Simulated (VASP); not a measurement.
CuAs2: single point with PBE

CuAs2:

```xyz
3
Lattice="-2.1529 2.1529 2.8788 2.1529 -2.1529 2.8788 2.1529 2.1529 -2.8788" Properties=species:S:1:pos:R:3 pbc="T T T"
Cu    0.0000    0.0000    0.0000
As    0.0000    2.1529    1.4394
As    2.1529    0.0000    1.4394
```

The cell comes from a database or a generator and needn't be the stable form of this composition.

The cell isn't the ideal one: strained and moved within the space group.

- Program: VASP 6.6.1
- Task: single point
- Functional: PBE
- Potentials or basis: VASP PAW PBE potentials, release 64 (Cu, As)
- Cutoff: 520 eV
- k mesh: 14 × 14 × 14
- Occupations: gaussian, width 0.1 eV
- Spin: no spin polarisation

```
Pressure               : 3.7 GPa
Band gap on the k mesh : none (metal or under the smearing width)
```

Stress tensor (GPa, compression positive):
```
3.03 0.00 0.00
0.00 3.03 0.00
0.00 0.00 4.97
```

Levels at points of the mesh, in eV from the Fermi level:
```tsv
k point	band 7	band 8	band 9	band 10	band 11	band 12	band 13	band 14
(0.00, 0.00, 0.00)	-3.59	-0.99	-0.43	-0.43	0.69	0.69	1.99	3.55
(0.50, 0.00, 0.00)	-3.57	-2.38	-2.16	-1.80	-1.24	-0.13	-0.03	6.98
(0.50, 0.50, 0.00)	-3.75	-3.58	-3.48	-2.85	1.45	3.33	4.42	4.59
(0.50, 0.50, 0.50)	-3.81	-3.51	-3.47	-2.88	1.05	3.73	3.73	5.37
```

Wall time 4.2 min on 1 thread of Intel(R) Xeon(R) Platinum 8375C CPU @ 2.90GHz (Ice Lake), with other jobs on the host, peak memory 0.36 GiB.
